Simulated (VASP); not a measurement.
# Bi2Pd (C2/m) in VASP: a series of runs

Runs on Bi2Pd. Level: PBEsol. Tasks: single point.

All numbers are computed with VASP 6.6.1; they aren't measurements. Logs are shortened: lines on timing, memory, paths and dates and some standing lists are left out, and cuts for length are marked.

**1. The cell of the first run**

Symmetry: C2/m, No. 12, monoclinic system. Conventional cell: a = 12.740 Å, b = 4.250 Å, c = 5.665 Å, α = 90.00°, β = 102.58°, γ = 90.00°. Bi (site symmetry m) has 3 Pd at 2.84 to 2.95 Å and 9 Bi at 3.32 to 3.74 Å within 3.8 Å. Within 3.8 Å of Bi (site symmetry m) lie 4 Pd at 2.77 to 3.15 Å and 9 Bi at 3.50 to 3.74 Å. Within 3.7 Å of Pd (site symmetry m) lie 7 Bi at 2.77 to 3.15 Å and 2 Pd at 2.92 Å.

**2. Single point, PBEsol**

The input, INCAR:

```
SYSTEM = Bi2Pd
PREC = Accurate
ENCUT = 500
EDIFF = 1E-6
ISMEAR = -1
SIGMA = 0.05
LREAL = .False.
LASPH = .True.
NELM = 120
ALGO = Normal
ISIF = 2
LWAVE = .False.
LCHARG = .False.
GGA = PS
NBANDS = 49
GGA_COMPAT = .False.
```

The input, KPOINTS:

```
Automatic mesh
0
Gamma
  7 7 5
  0 0 0
```

The input, POSCAR:

```
Bi2Pd
1.0
    6.3700000000     -2.1250000000      0.0000000000
    6.3700000000      2.1250000000      0.0000000000
   -1.2338515528      0.0000000000      5.5289994887
Bi Pd
4 2
Direct
    0.4240000000      0.4240000000      0.2040000000
    0.5760000000      0.5760000000      0.7960000000
    0.8440000000      0.8440000000      0.6790000000
    0.1560000000      0.1560000000      0.3210000000
    0.7740000000      0.7740000000      0.1800000000
    0.2260000000      0.2260000000      0.8200000000
```

Potentials or basis: VASP PAW PBE potentials, release 64 (Bi_d, Pd).

Command:

```console
> cat potpaw_PBE.64/Bi_d/POTCAR potpaw_PBE.64/Pd/POTCAR > POTCAR
> mpirun -np 1 vasp_std > vasp.out
```

OUTCAR:

```text
SYSTEM = Bi2Pd
   PREC = Accurate
   ENCUT = 500
   EDIFF = 1E-6
   ISMEAR = -1
   LREAL = .False.
   LASPH = .True.
   NELM = 120
   ISIF = 2
   GGA = PS

 ion  position               nearest neighbor table
   1  0.424  0.424  0.204-   5 2.84   5 2.84   6 2.95   2 3.32   2 3.49   4 3.58   4 3.58   3 3.62
                             3 3.62   4 3.62   3 3.74   3 3.74
   2  0.576  0.576  0.796-   6 2.84   6 2.84   5 2.95   1 3.32   1 3.49   3 3.58   3 3.58   4 3.62
                             4 3.62   3 3.62   4 3.74   4 3.74
   3  0.844  0.844  0.679-   5 2.77   6 2.82   6 2.82   5 3.15   4 3.50   4 3.50   2 3.58   2 3.58
                             1 3.62   1 3.62   2 3.62   1 3.74   1 3.74
   4  0.156  0.156  0.321-   6 2.77   5 2.82   5 2.82   6 3.15   3 3.50   3 3.50   1 3.58   1 3.58
                             2 3.62   2 3.62   1 3.62   2 3.74   2 3.74
   5  0.774  0.774  0.180-   3 2.77   4 2.82   4 2.82   1 2.84   1 2.84   6 2.92   6 2.92   2 2.95
                             3 3.15
   6  0.226  0.226  0.820-   4 2.77   3 2.82   3 2.82   2 2.84   2 2.84   5 2.92   5 2.92   1 2.95
                             4 3.15

  LATTYP: Found a base centered monoclinic cell.
 ALAT       =    12.7400000000
 B/A-ratio  =     0.3335949765
 C/A-ratio  =     0.4446624804
 COS(beta)  =    -0.2178025689

  Lattice vectors:

 A1 = (   6.3700000000,  -2.1250000000,   0.0000000000)
 A2 = (   6.3700000000,   2.1250000000,   0.0000000000)
 A3 = (  -1.2338515528,   0.0000000000,   5.5289994887)

Analysis of symmetry for initial positions (statically):
=====================================================================
 Subroutine PRICEL returns:
 Original cell was already a primitive cell.

 Routine SETGRP: Setting up the symmetry group for a
 base centered monoclinic supercell.

 Subroutine GETGRP returns: Found  4 space group operations
 (whereof  4 operations were pure point group operations)
 out of a pool of  4 trial point group operations.

The static configuration has the point symmetry C_2h.

Analysis of symmetry for dynamics (positions and initial velocities):
=====================================================================
 Subroutine PRICEL returns:
 Original cell was already a primitive cell.

 Routine SETGRP: Setting up the symmetry group for a
 base centered monoclinic supercell.

 Subroutine GETGRP returns: Found  4 space group operations
 (whereof  4 operations were pure point group operations)
 out of a pool of  4 trial point group operations.

The dynamic configuration has the point symmetry C_2h.

 Subroutine INISYM returns: Found  4 space group operations
 (whereof  4 operations are pure point group operations),
[... 109 lines left out ...]
   NFREE  =      0    steps in history (QN), initial steepest desc. (CG)
   ISIF   =      2    stress and relaxation
   ISYM   =      2    0-nonsym 1-usesym 2-fastsym
   POTIM  = 0.5000    time-step for ionic-motion
   TEBEG  =    0.0;   TEEND  =   0.0 temperature during run
   PSTRESS=    0.0 pullay stress
   NELECT =      80.0000    total number of electrons
   NUPDOWN=      -1.0000    fix difference up-down
   EMIN   =  10.00;   EMAX   =-10.00  energy-range for DOS
   EFERMI =   0.00;   METHOD = LEGACY
   ISMEAR =    -1;   SIGMA  =   0.05  broadening in eV -4-tet -1-fermi 0-gaus
   EFERMI_NEDOS =   21; number of points for ismear=-14 and -15
   IALGO  =     38    algorithm
   IMIX   =      4    mixing-type and parameters
     AMIX     =   0.40;   BMIX     =  1.00
     AMIX_MAG =   1.60;   BMIX_MAG =  1.00
  volume/ion in A,a.u.               =      24.95       168.35
  Fermi-wavevector in a.u.,A,eV,Ry     =   1.328556  2.510607 24.015112  1.765061
  Thomas-Fermi vector in A             =   2.457785
   LORBIT       =      0    0 simple, 1 ext, 2 COOP (PROOUT), +10 PAW based schemes
   GGA     = PS    functional components
   LHFCALC =     F    Hartree Fock is set to
   AEXX    =    0.0000 exact exchange contribution
   IVDW    =     0    specifies the selected vdW correction
   LEPSILON=     F    determine dielectric tensor
   LRPA    =     F    only Hartree local field effects (RPA)
 non-spin polarized calculation
  energy-cutoff  :      500.00
  volume of cell :      149.68
 maximum number of plane-waves:      3820
 NGX is ok and might be reduce to    50
   NGX = 25   NGY = 25   NGZ = 21

 number of electron      80.0000004 magnetization

 Free energy of the ion-electron system (eV)
  ---------------------------------------------------
  ext. energy  EPLUGINS =         0.00000000
  ---------------------------------------------------
  free energy    TOTEN  =       -30.69452673 eV

  energy without entropy =      -30.67476578  energy(sigma->0) =      -30.68464626

 E-fermi :   8.4867     XC(G=0): -11.0851

 val. band max:        8.4790571944   @ k =  -0.1429  -0.4286   0.2000
 cond. band min:       8.5086919647   @ k =  -0.1429  -0.1429   0.2000
 fundamental gap:      0.0296347703
 Fermi energy:         8.4867157609

 k-point     1 :       0.0000    0.0000    0.0000
  band No.  band energies     occupation
      1     -14.3883      2.00000
      2     -14.3604      2.00000
      3     -14.3540      2.00000
      4     -14.3446      2.00000
      5     -14.3441      2.00000
      6     -14.3342      2.00000
[... 1237 lines left out ...]
     48      13.4022      0.00000
     49      14.2145      0.00000

 [... further k-points ...]

------------------------ aborting loop because EDIFF is reached ----------------------------------------

  FORCE on cell =-STRESS in cart. coord.  units (eV):
  Direction    XX          YY          ZZ          XY          YZ          ZX
  --------------------------------------------------------------------------------------
  -------------------------------------------------------------------------------------
  Total       -0.0495993     -0.4030872      0.1257553      0.0000000      0.0000000     -0.2561786
  in kB       -0.5308982     -4.3145416      1.3460522      0.0000000      0.0000000     -2.7420699
  external PRESSURE =      -1.1664625 kB  Pullay stress =       0.0000000 kB

 VOLUME and BASIS-vectors are now :
 -----------------------------------------------------------------------------
  energy-cutoff  :      500.00
  volume of cell :      149.68
      direct lattice vectors                 reciprocal lattice vectors
     6.370000000 -2.125000000  0.000000000     0.078492936 -0.235294118  0.017516484
     6.370000000  2.125000000  0.000000000     0.078492936  0.235294118  0.017516484
    -1.233851553  0.000000000  5.528999489     0.000000000  0.000000000  0.180864549

 POSITION                                       TOTAL-FORCE (eV/Angst)
 -----------------------------------------------------------------------------------
      5.15005      0.00000      1.12792         0.018545      0.000000      0.000393
      6.35609      0.00000      4.40108        -0.018545      0.000000     -0.000393
      9.91477      0.00000      3.75419         0.102756      0.000000      0.265585
      1.59137      0.00000      1.77481        -0.102756      0.000000     -0.265585
      9.63867      0.00000      0.99522         0.042086      0.000000     -0.512566
      1.86748      0.00000      4.53378        -0.042086      0.000000      0.512566
 -----------------------------------------------------------------------------------
    total drift:                                0.000000      0.000000     -0.000000

  FREE ENERGIE OF THE ION-ELECTRON SYSTEM (eV)
  ---------------------------------------------------
  free  energy   TOTEN  =       -30.6945267291 eV

  energy  without entropy=      -30.6747657826  energy(sigma->0) =      -30.68464626
```

OSZICAR:

```text
N       E                     dE             d eps       ncg     rms          rms(c)
DAV:   1     0.966434315535E+03    0.96643E+03   -0.39207E+04  7097   0.199E+03
DAV:   2     0.890110422258E+02   -0.87742E+03   -0.85096E+03  7072   0.573E+02
DAV:   3    -0.253842408573E+02   -0.11440E+03   -0.10932E+03  8032   0.209E+02
DAV:   4    -0.309509786987E+02   -0.55667E+01   -0.55078E+01  8031   0.473E+01
DAV:   5    -0.312248654317E+02   -0.27389E+00   -0.27377E+00  9408   0.100E+01    0.753E+00
DAV:   6    -0.308093479970E+02    0.41552E+00   -0.80821E-01  8021   0.546E+00    0.372E+00
DAV:   7    -0.307215321526E+02    0.87816E-01   -0.32238E-01  7858   0.408E+00    0.163E+00
DAV:   8    -0.306964172296E+02    0.25115E-01   -0.14427E-01  8269   0.242E+00    0.545E-01
DAV:   9    -0.306946914553E+02    0.17258E-02   -0.17860E-02  9005   0.882E-01    0.136E-01
DAV:  10    -0.306945252210E+02    0.16623E-03   -0.22875E-03  7701   0.436E-01    0.497E-02
DAV:  11    -0.306945274209E+02   -0.21998E-05   -0.25652E-04  9127   0.853E-02    0.916E-03
DAV:  12    -0.306945277009E+02   -0.28006E-06   -0.23028E-05  9195   0.442E-02    0.593E-03
DAV:  13    -0.306945267291E+02    0.97186E-06   -0.13738E-06  4036   0.919E-03
   1 F= -.30694527E+02 E0= -.30684646E+02  d E =-.197609E-01
```

Wall time 19 min (1 thread of Intel Xeon 8259CL, shared host); peak memory 0.57 GiB.

Results:

```yaml
Free_energy: -30.6945 eV
Pressure: -0.1 GPa
Largest_force: 0.514 eV/Å
Band_gap_on_the_k_mesh: zero (bands 40 and 41 overlap by 2.04 eV)
```

Forces in eV/Å, atoms in the order of the input:
```
Bi   0.019  0.000  0.000
Bi  -0.019  0.000  0.000
Bi   0.103  0.000  0.266
Bi  -0.103  0.000 -0.266
Pd   0.042  0.000 -0.513
Pd  -0.042  0.000  0.513
```

Stress tensor (GPa, compression positive):
```
-0.05  0.00 -0.27
 0.00 -0.43  0.00
-0.27  0.00  0.13
```

Caveat: the PAW data sets were made with another functional, which shifts forces and pressure a little; spin-orbit coupling is left out, which moves the levels of the heavy elements.

**3. Single point, PBEsol**

The input, INCAR:

```
PREC     = Accurate       # precision mode
ENCUT    = 500            # plane-wave cutoff, eV
EDIFF    = 1E-6           # SCF threshold, eV
ISMEAR   = -1             # smearing method
SIGMA    = 0.05           # smearing width, eV
LREAL    = False          # projectors in reciprocal space
LASPH    = True           # aspherical terms in the spheres
NELM     = 120            # most SCF steps
ALGO     = Normal         # electronic algorithm
ISIF     = 2              # what is computed and relaxed
LWAVE    = False          # write WAVECAR
LCHARG   = False          # write CHGCAR
GGA      = PS             # functional
NBANDS   = 49             # bands
GGA_COMPAT= False
```

The input, KPOINTS:

```
Automatic mesh
0
Gamma
  7 7 5
```

POSCAR is that of step 2.

Potentials or basis: VASP PAW PBE potentials, release 64 (Bi_d, Pd).

Command:

```console
> cat potpaw_PBE.64/Bi_d/POTCAR potpaw_PBE.64/Pd/POTCAR > POTCAR
> mpirun -np 1 vasp_std > vasp.out
```

OUTCAR:

```text
PREC = Accurate
   ENCUT = 500
   EDIFF = 1E-6
   ISMEAR = -1
   LREAL = False
   LASPH = True
   NELM = 120
   ISIF = 2
   GGA = PS

 ion  position               nearest neighbor table
   1  0.424  0.424  0.204-   5 2.84   5 2.84   6 2.95   2 3.32   2 3.49   4 3.58   4 3.58   3 3.62
                             3 3.62   4 3.62   3 3.74   3 3.74
   2  0.576  0.576  0.796-   6 2.84   6 2.84   5 2.95   1 3.32   1 3.49   3 3.58   3 3.58   4 3.62
                             4 3.62   3 3.62   4 3.74   4 3.74
   3  0.844  0.844  0.679-   5 2.77   6 2.82   6 2.82   5 3.15   4 3.50   4 3.50   2 3.58   2 3.58
                             1 3.62   1 3.62   2 3.62   1 3.74   1 3.74
   4  0.156  0.156  0.321-   6 2.77   5 2.82   5 2.82   6 3.15   3 3.50   3 3.50   1 3.58   1 3.58
                             2 3.62   2 3.62   1 3.62   2 3.74   2 3.74
   5  0.774  0.774  0.180-   3 2.77   4 2.82   4 2.82   1 2.84   1 2.84   6 2.92   6 2.92   2 2.95
                             3 3.15
   6  0.226  0.226  0.820-   4 2.77   3 2.82   3 2.82   2 2.84   2 2.84   5 2.92   5 2.92   1 2.95
                             4 3.15

  LATTYP: Found a base centered monoclinic cell.
 ALAT       =    12.7400000000
 B/A-ratio  =     0.3335949765
 C/A-ratio  =     0.4446624804
 COS(beta)  =    -0.2178025689

  Lattice vectors:

 A1 = (   6.3700000000,  -2.1250000000,   0.0000000000)
 A2 = (   6.3700000000,   2.1250000000,   0.0000000000)
 A3 = (  -1.2338515528,   0.0000000000,   5.5289994887)

Analysis of symmetry for initial positions (statically):
=====================================================================
 Subroutine PRICEL returns:
 Original cell was already a primitive cell.

 Routine SETGRP: Setting up the symmetry group for a
 base centered monoclinic supercell.

 Subroutine GETGRP returns: Found  4 space group operations
 (whereof  4 operations were pure point group operations)
 out of a pool of  4 trial point group operations.

The static configuration has the point symmetry C_2h.

Analysis of symmetry for dynamics (positions and initial velocities):
[... 141 lines left out ...]
  Fermi-wavevector in a.u.,A,eV,Ry     =   1.328556  2.510607 24.015112  1.765061
  Thomas-Fermi vector in A             =   2.457785
   LORBIT       =      0    0 simple, 1 ext, 2 COOP (PROOUT), +10 PAW based schemes
   GGA     = PS    functional components
   LHFCALC =     F    Hartree Fock is set to
   AEXX    =    0.0000 exact exchange contribution
   IVDW    =     0    specifies the selected vdW correction
   LEPSILON=     F    determine dielectric tensor
   LRPA    =     F    only Hartree local field effects (RPA)
 non-spin polarized calculation
  energy-cutoff  :      500.00
  volume of cell :      149.68
 maximum number of plane-waves:      3820
 NGX is ok and might be reduce to    50
   NGX = 25   NGY = 25   NGZ = 21

 number of electron      80.0000004 magnetization

 Free energy of the ion-electron system (eV)
  ---------------------------------------------------
  ext. energy  EPLUGINS =         0.00000000
  ---------------------------------------------------
  free energy    TOTEN  =       -30.69452673 eV

  energy without entropy =      -30.67476578  energy(sigma->0) =      -30.68464626

 E-fermi :   8.4867     XC(G=0): -11.0851

 val. band max:        8.4790571944   @ k =  -0.1429  -0.4286   0.2000
 cond. band min:       8.5086919647   @ k =  -0.1429  -0.1429   0.2000
 fundamental gap:      0.0296347703
 Fermi energy:         8.4867157609

 k-point     1 :       0.0000    0.0000    0.0000
  band No.  band energies     occupation
      1     -14.3883      2.00000
      2     -14.3604      2.00000
      3     -14.3540      2.00000
      4     -14.3446      2.00000
      5     -14.3441      2.00000
      6     -14.3342      2.00000
[... 1237 lines left out ...]
     48      13.4022      0.00000
     49      14.2145      0.00000

 [... further k-points ...]

------------------------ aborting loop because EDIFF is reached ----------------------------------------

  FORCE on cell =-STRESS in cart. coord.  units (eV):
  Direction    XX          YY          ZZ          XY          YZ          ZX
  --------------------------------------------------------------------------------------
  -------------------------------------------------------------------------------------
  Total       -0.0495993     -0.4030872      0.1257553      0.0000000      0.0000000     -0.2561786
  in kB       -0.5308982     -4.3145416      1.3460522      0.0000000      0.0000000     -2.7420699
  external PRESSURE =      -1.1664625 kB  Pullay stress =       0.0000000 kB

 VOLUME and BASIS-vectors are now :
 -----------------------------------------------------------------------------
  energy-cutoff  :      500.00
  volume of cell :      149.68
      direct lattice vectors                 reciprocal lattice vectors
     6.370000000 -2.125000000  0.000000000     0.078492936 -0.235294118  0.017516484
     6.370000000  2.125000000  0.000000000     0.078492936  0.235294118  0.017516484
    -1.233851553  0.000000000  5.528999489     0.000000000  0.000000000  0.180864549

 POSITION                                       TOTAL-FORCE (eV/Angst)
 -----------------------------------------------------------------------------------
      5.15005      0.00000      1.12792         0.018545      0.000000      0.000393
      6.35609      0.00000      4.40108        -0.018545      0.000000     -0.000393
      9.91477      0.00000      3.75419         0.102756      0.000000      0.265585
      1.59137      0.00000      1.77481        -0.102756      0.000000     -0.265585
      9.63867      0.00000      0.99522         0.042086      0.000000     -0.512566
      1.86748      0.00000      4.53378        -0.042086      0.000000      0.512566
 -----------------------------------------------------------------------------------
    total drift:                                0.000000      0.000000     -0.000000

  FREE ENERGIE OF THE ION-ELECTRON SYSTEM (eV)
  ---------------------------------------------------
  free  energy   TOTEN  =       -30.6945267291 eV

  energy  without entropy=      -30.6747657826  energy(sigma->0) =      -30.68464626
```

Wall time 17 min (1 thread of Intel Xeon 8259CL, shared host); peak memory 0.57 GiB.

Results:

```yaml
Free_energy: -30.6945 eV
Pressure: -0.1 GPa
Largest_force: 0.514 eV/Å
Band_gap_on_the_k_mesh: zero (bands 40 and 41 overlap by 2.04 eV)
```

Forces on the atoms (eV/Å):
```
Bi   0.019  0.000  0.000
Bi  -0.019  0.000  0.000
Bi   0.103  0.000  0.266
Bi  -0.103  0.000 -0.266
Pd   0.042  0.000 -0.513
Pd  -0.042  0.000  0.513
```

Caveat: the PAW data sets were made with another functional, which shifts forces and pressure a little; spin-orbit coupling is left out, which moves the levels of the heavy elements.

The gap in the log of VASP goes by the Fermi energy; the results here count the filled bands.